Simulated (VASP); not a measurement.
# GePd (Pnma) in VASP: relaxation of shape and atoms at fixed volume with PBEsol

Aim: the relaxation of shape and atoms at fixed volume of GePd with PBEsol.

Program: VASP 6.6.1. These are calculated values, not measurements. Logs are shortened: lines on timing, memory, paths and dates and some standing lists are left out, and cuts for length are marked.

### 1 The cell of the first run

The structure is orthorhombic, space group Pnma (No. 62). Conventional cell: a = 5.597 Å, b = 3.404 Å, c = 6.043 Å, α = 90.00°, β = 90.00°, γ = 90.00°. Ge (site symmetry m) has 6 Pd at 2.43 to 2.55 Å and 2 Ge at 2.80 Å within 3.2 Å. Within 3.2 Å of Pd (site symmetry m) lie 6 Ge at 2.43 to 2.55 Å and 4 Pd at 2.83 to 2.90 Å.

### 2 Relaxation of shape and atoms at fixed volume, PBEsol (14.39 Å³/atom)

Input file INCAR:

```
SYSTEM = GePd
PREC = Accurate ; ENCUT = 600
EDIFF = 1E-6 ; ISMEAR = 0
SIGMA = 0.1 ; LREAL = .FALSE.
LASPH = .TRUE. ; NELM = 80
ALGO = Fast ; ISIF = 4
LWAVE = .FALSE. ; LCHARG = .FALSE.
GGA = PS ; IBRION = 2
NSW = 50 ; EDIFFG = -0.01
KPAR = 4
```

Input file KPOINTS:

```
regular mesh
0
G
  6 10 6
  0 0 0
```

Input file POSCAR:

```
GePd
1.0
    5.5972027596      0.0000000000      0.0000000000
    0.0000000000      3.4043756783      0.0000000000
    0.0000000000      0.0000000000      6.0434297010
Ge Pd
4 4
Direct
    0.8195273392      0.7500000000      0.5770339743
    0.1804726608      0.2500000000      0.4229660257
    0.6804726608      0.2500000000      0.0770339743
    0.3195273392      0.7500000000      0.9229660257
    0.9919973469      0.7500000000      0.1868546640
    0.0080026531      0.2500000000      0.8131453360
    0.5080026531      0.2500000000      0.6868546640
    0.4919973469      0.7500000000      0.3131453360
```

Potentials or basis: VASP PAW PBE potentials, release 64 (Ge_d, Pd).

Run with:

```console
$ cat potpaw_PBE.64/Ge_d/POTCAR potpaw_PBE.64/Pd/POTCAR > POTCAR
$ mpirun -np 4 vasp_std > vasp.out
```

OUTCAR:

```text
SYSTEM = GePd
   PREC = Accurate
   ENCUT = 600
   EDIFF = 1E-6
   ISMEAR = 0
   LREAL = .FALSE.
   LASPH = .TRUE.
   NELM = 80
   ISIF = 4
   GGA = PS
   IBRION = 2
   NSW = 50
   EDIFFG = -0.01

 ion  position               nearest neighbor table
   1  0.820  0.750  0.577-   8 2.43   6 2.46   6 2.46   7 2.53   7 2.53   5 2.55   2 2.80   2 2.80

   2  0.180  0.250  0.423-   7 2.43   5 2.46   5 2.46   8 2.53   8 2.53   6 2.55   1 2.80   1 2.80

   3  0.680  0.250  0.077-   6 2.43   8 2.46   8 2.46   5 2.53   5 2.53   7 2.55   4 2.80   4 2.80

   4  0.320  0.750  0.923-   5 2.43   7 2.46   7 2.46   6 2.53   6 2.53   8 2.55   3 2.80   3 2.80

   5  0.992  0.750  0.187-   4 2.43   2 2.46   2 2.46   3 2.53   3 2.53   1 2.55   6 2.83   6 2.83
                             8 2.90   8 2.90
   6  0.008  0.250  0.813-   3 2.43   1 2.46   1 2.46   4 2.53   4 2.53   2 2.55   5 2.83   5 2.83
                             7 2.90   7 2.90
   7  0.508  0.250  0.687-   2 2.43   4 2.46   4 2.46   1 2.53   1 2.53   3 2.55   8 2.83   8 2.83
                             6 2.90   6 2.90
   8  0.492  0.750  0.313-   1 2.43   3 2.46   3 2.46   2 2.53   2 2.53   4 2.55   7 2.83   7 2.83
                             5 2.90   5 2.90

  LATTYP: Found a simple orthorhombic cell.
 ALAT       =     3.4043756783
 B/A-ratio  =     1.6441201819
 C/A-ratio  =     1.7751947118

  Lattice vectors:

 A1 = (   0.0000000000,  -3.4043756783,   0.0000000000)
 A2 = (   5.5972027596,   0.0000000000,   0.0000000000)
 A3 = (   0.0000000000,   0.0000000000,   6.0434297010)

Analysis of symmetry for initial positions (statically):
=====================================================================
 Subroutine PRICEL returns:
 Original cell was already a primitive cell.

 Routine SETGRP: Setting up the symmetry group for a
 simple orthorhombic supercell.

 Subroutine GETGRP returns: Found  8 space group operations
 (whereof  2 operations were pure point group operations)
 out of a pool of  8 trial point group operations.

The static configuration has the point symmetry S_2 .
 The point group associated with its full space group is D_2h.

Analysis of symmetry for dynamics (positions and initial velocities):
=====================================================================
 Subroutine PRICEL returns:
 Original cell was already a primitive cell.

 Routine SETGRP: Setting up the symmetry group for a
 simple orthorhombic supercell.

 Subroutine GETGRP returns: Found  8 space group operations
 (whereof  2 operations were pure point group operations)
 out of a pool of  8 trial point group operations.

The dynamic configuration has the point symmetry S_2 .
 The point group associated with its full space group is D_2h.

 Subroutine INISYM returns: Found  8 space group operations
 (whereof  2 operations are pure point group operations),
 and found     1 'primitive' translations

----------------------------------------------------------------------------------------

                                     Primitive cell

  volume of cell :     115.1574

  direct lattice vectors                    reciprocal lattice vectors
     5.597202760  0.000000000  0.000000000     0.178660671  0.000000000  0.000000000
     0.000000000  3.404375678  0.000000000     0.000000000  0.293739615  0.000000000
     0.000000000  0.000000000  6.043429701     0.000000000  0.000000000  0.165468955

  length of vectors
     5.597202760  3.404375678  6.043429701     0.178660671  0.293739615  0.165468955

  position of ions in fractional coordinates (direct lattice)
     0.819527339  0.750000000  0.577033974
     0.180472661  0.250000000  0.422966026
     0.680472661  0.250000000  0.077033974
     0.319527339  0.750000000  0.922966026
     0.991997347  0.750000000  0.186854664
     0.008002653  0.250000000  0.813145336
     0.508002653  0.250000000  0.686854664
     0.491997347  0.750000000  0.313145336

  ion indices of the primitive-cell ions
   primitive index   ion index
                 1           1
                 2           2
                 3           3
                 4           4
                 5           5
                 6           6
                 7           7
                 8           8

----------------------------------------------------------------------------------------

 KPOINTS: regular mesh

Automatic generation of k-mesh.
 Grid dimensions read from file:
 generate k-points for:    6   10    6

 Generating k-lattice:

  Cartesian coordinates                     Fractional coordinates (reciprocal lattice)
     0.029776778  0.000000000  0.000000000     0.166666667  0.000000000  0.000000000
     0.000000000  0.029373961  0.000000000     0.000000000  0.100000000  0.000000000
     0.000000000  0.000000000  0.027578159     0.000000000  0.000000000  0.166666667

  Length of vectors
     0.029776778  0.029373961  0.027578159

  Shift w.r.t. Gamma in fractional coordinates (k-lattice)
     0.000000000  0.000000000  0.000000000

 Subroutine IBZKPT returns following result:
 ===========================================

 Found     96 irreducible k-points:

 Following reciprocal coordinates:
            Coordinates               Weight
  0.000000  0.000000  0.000000      1.000000
  0.166667  0.000000  0.000000      2.000000
  0.333333  0.000000  0.000000      2.000000
  0.500000  0.000000  0.000000      1.000000
  0.000000  0.100000  0.000000      2.000000
  0.166667  0.100000  0.000000      4.000000
[... 16 lines left out ...]
  0.333333  0.500000  0.000000      2.000000
  0.500000  0.500000  0.000000      1.000000
 [... further k-points ...]
   k-points           NKPTS =     96   k-points in BZ     NKDIM =     96   number of bands    NBANDS=     57
   number of dos      NEDOS =    301   number of ions     NIONS =      8
   total plane-waves  NPLWV =  64512
   dimension x,y,z NGX =    48 NGY =   28 NGZ =   48
   dimension x,y,z NGXF=    96 NGYF=   56 NGZF=   96
   ions per type =               4   4
   NGX,Y,Z   is equivalent  to a cutoff of  14.26, 13.67, 13.20 a.u.
   NGXF,Y,Z  is equivalent  to a cutoff of  28.51, 27.35, 26.41 a.u.
 SYSTEM =  GePd
   PREC   = accura    normal or accurate (medium, high low for compatibility)
   ISTART =      0    job   : 0-new  1-cont  2-samecut
   ICHARG =      2    charge: 1-file 2-atom 10-const
   ISPIN  =      1    spin polarized calculation?
   LNONCOLLINEAR =      F non collinear calculations
   LSORBIT =      F    spin-orbit coupling
   LASPH  =      T    aspherical Exc in radial PAW
   ENCUT  =  600.0 eV  44.10 Ry    6.64 a.u.  11.18  6.80 12.07*2*pi/ulx,y,z
   NELM   =     80;   NELMIN=  2; NELMDL= -5     # of ELM steps
   EDIFF  = 0.1E-05   stopping-criterion for ELM
   LREAL  =      F    real-space projection
   EDIFFG = -.1E-01   stopping-criterion for IOM
   NSW    =     50    number of steps for IOM
   IBRION =      2    ionic relax: 0-MD 1-quasi-New 2-CG
   NFREE  =      1    steps in history (QN), initial steepest desc. (CG)
   ISIF   =      4    stress and relaxation
   ISYM   =      2    0-nonsym 1-usesym 2-fastsym
   POTIM  = 0.5000    time-step for ionic-motion
   TEBEG  =    0.0;   TEEND  =   0.0 temperature during run
   PSTRESS=    0.0 pullay stress
   NELECT =      96.0000    total number of electrons
   NUPDOWN=      -1.0000    fix difference up-down
   EMIN   =  10.00;   EMAX   =-10.00  energy-range for DOS
   EFERMI =   0.00;   METHOD = LEGACY
   ISMEAR =     0;   SIGMA  =   0.10  broadening in eV -4-tet -1-fermi 0-gaus
   EFERMI_NEDOS =   21; number of points for ismear=-14 and -15
   IALGO  =     68    algorithm
   IMIX   =      4    mixing-type and parameters
     AMIX     =   0.40;   BMIX     =  1.00
     AMIX_MAG =   1.60;   BMIX_MAG =  1.00
  volume/ion in A,a.u.               =      14.39        97.14
  Fermi-wavevector in a.u.,A,eV,Ry     =   1.540759  2.911611 32.299371  2.373937
  Thomas-Fermi vector in A             =   2.646800
   LORBIT       =      0    0 simple, 1 ext, 2 COOP (PROOUT), +10 PAW based schemes
   GGA     = PS    functional components
   LHFCALC =     F    Hartree Fock is set to
   AEXX    =    0.0000 exact exchange contribution
   IVDW    =     0    specifies the selected vdW correction
   LEPSILON=     F    determine dielectric tensor
   LRPA    =     F    only Hartree local field effects (RPA)
 conjugate gradient relaxation of ions
 non-spin polarized calculation
 RMM-DIIS sequential band-by-band and
 Gauss-broadening in eV      SIGMA  =   0.10
  energy-cutoff  :      600.00
  volume of cell :      115.16
 maximum number of plane-waves:      3864
 NGX is ok and might be reduce to    48
   NGX = 23   NGY = 13   NGZ = 25

--------------------------------------- Ionic step        1  -------------------------------------------

 number of electron      96.0000053 magnetization

 Free energy of the ion-electron system (eV)
  ---------------------------------------------------
  ext. energy  EPLUGINS =         0.00000000
  ---------------------------------------------------
  free energy    TOTEN  =       -47.08695237 eV

  energy without entropy =      -47.07938308  energy(sigma->0) =      -47.08316772

------------------------ aborting loop because EDIFF is reached ----------------------------------------

  FORCE on cell =-STRESS in cart. coord.  units (eV):
  Direction    XX          YY          ZZ          XY          YZ          ZX
  --------------------------------------------------------------------------------------
  -------------------------------------------------------------------------------------
  Total       13.1145509     12.6638065     12.9523316     -0.0000000      0.0000000      0.0000000
  in kB      182.4618247    176.1906485    180.2048785     -0.0000000      0.0000000      0.0000000
  external PRESSURE =     179.6191172 kB  Pullay stress =       0.0000000 kB
[... 107 lines left out ...]
  FREE ENERGIE OF THE ION-ELECTRON SYSTEM (eV)
  ---------------------------------------------------
  free  energy   TOTEN  =       -47.0902875907 eV

  energy  without entropy=      -47.0830734468  energy(sigma->0) =      -47.08668052

[... ionic steps 4 to 7 ...]

--------------------------------------- Ionic step        8  -------------------------------------------

 number of electron      96.0000027 magnetization

------------------------ aborting loop because EDIFF is reached ----------------------------------------

  FORCE on cell =-STRESS in cart. coord.  units (eV):
  Direction    XX          YY          ZZ          XY          YZ          ZX
  --------------------------------------------------------------------------------------
  -------------------------------------------------------------------------------------
  Total       12.6494725     12.6442367     12.7432065      0.0000000      0.0000000      0.0000000
  in kB      175.9912212    175.9183758    177.2953354      0.0000000      0.0000000      0.0000000
  external PRESSURE =     176.4016441 kB  Pullay stress =       0.0000000 kB
[... 69 lines left out ...]
  energy  without entropy=      -47.0838258710  energy(sigma->0) =      -47.08740173

--------------------------------------- Ionic step       10  -------------------------------------------

 number of electron      96.0000022 magnetization

 Free energy of the ion-electron system (eV)
  ---------------------------------------------------
  ext. energy  EPLUGINS =         0.00000000
  ---------------------------------------------------
  free energy    TOTEN  =       -47.09109696 eV

  energy without entropy =      -47.08392566  energy(sigma->0) =      -47.08751131

 E-fermi :  10.6614     XC(G=0): -13.1154

 val. band max:       10.6485367751   @ k =   0.0000   0.1000   0.3333
 cond. band min:      10.6737358328   @ k =   0.3333   0.3000   0.0000
 fundamental gap:      0.0251990578
 Fermi energy:        10.6614204933

 k-point     1 :       0.0000    0.0000    0.0000
  band No.  band energies     occupation
      1     -14.4245      2.00000
      2     -14.4211      2.00000
      3     -14.4026      2.00000
      4     -14.3936      2.00000
      5     -14.3672      2.00000
      6     -14.3585      2.00000
[... 1429 lines left out ...]
     56      15.2620      0.00000
     57      17.5093      0.00000

 [... further k-points ...]

------------------------ aborting loop because EDIFF is reached ----------------------------------------

  FORCE on cell =-STRESS in cart. coord.  units (eV):
  Direction    XX          YY          ZZ          XY          YZ          ZX
  --------------------------------------------------------------------------------------
  -------------------------------------------------------------------------------------
  Total       12.6894510     12.6271257     12.6988203     -0.0000000      0.0000000      0.0000000
  in kB      176.5474397    175.6803116    176.6777939     -0.0000000      0.0000000      0.0000000
  external PRESSURE =     176.3018484 kB  Pullay stress =       0.0000000 kB
[... 23 lines left out ...]
  FREE ENERGIE OF THE ION-ELECTRON SYSTEM (eV)
  ---------------------------------------------------
  free  energy   TOTEN  =       -47.0910969631 eV

  energy  without entropy=      -47.0839256649  energy(sigma->0) =      -47.08751131

 reached required accuracy - stopping structural energy minimisation
```

Wall time 26 min (4 MPI ranks of Oxide Virtual Turin-like, shared host); peak memory 0.65 GiB.

What came out:

```yaml
Free_energy: -47.0911 eV
Energy_gained_by_relaxing: 0.5 meV/atom
Ionic_steps: 10
Pressure_after_relaxing: 17.6 GPa
Largest_force_after_relaxing: 0.008 eV/Å
Band_gap_on_the_k_mesh: zero (bands 48 and 49 overlap by 1.92 eV)
```

Forces on the atoms (eV/Å):
```
Ge  -0.003  0.000 -0.007
Ge   0.003  0.000  0.007
Ge   0.003  0.000 -0.007
Ge  -0.003  0.000  0.007
Pd   0.003  0.000 -0.003
Pd  -0.003  0.000  0.003
Pd  -0.003  0.000 -0.003
Pd   0.003  0.000  0.003
```

Step by step:
| step | energy change (eV) | largest force (eV/Å) | pressure (GPa) | volume (Å³) |
| --- | --- | --- | --- | --- |
| 1 | 0.0000 | 0.0788 | 17.96 | 115.16 |
| 2 | -0.0024 | 0.0480 | 17.83 | 115.16 |
| 3 | -0.0033 | 0.0387 | 17.75 | 115.16 |
| 4 | -0.0032 | 0.0652 | 17.58 | 115.16 |
| 5 | -0.0036 | 0.0443 | 17.67 | 115.16 |
| 6 | -0.0036 | 0.0469 | 17.66 | 115.16 |
| 7 | -0.0036 | 0.0457 | 17.67 | 115.16 |
| 8 | -0.0040 | 0.0234 | 17.64 | 115.16 |
| 9 | -0.0040 | 0.0184 | 17.63 | 115.16 |
| 10 | -0.0041 | 0.0077 | 17.63 | 115.16 |

Final structure:
```
Ge Pd
1.0
     5.60843    0.00000    0.00000
     0.00000    3.39155    0.00000
     0.00000    0.00000    6.05413
Ge Pd
4 4
Cartesian
  4.6061 2.5437 3.4876
  1.0024 0.8479 2.5665
  3.8066 0.8479 0.4605
  1.8019 2.5437 5.5936
  5.5549 2.5437 1.1246
  0.0535 0.8479 4.9295
  2.8577 0.8479 4.1517
  2.7507 2.5437 1.9025
```

Caveat: the PAW data sets were made with another functional, which shifts forces and pressure a little.

The gap in the log of VASP goes by the Fermi energy; the results here count the filled bands.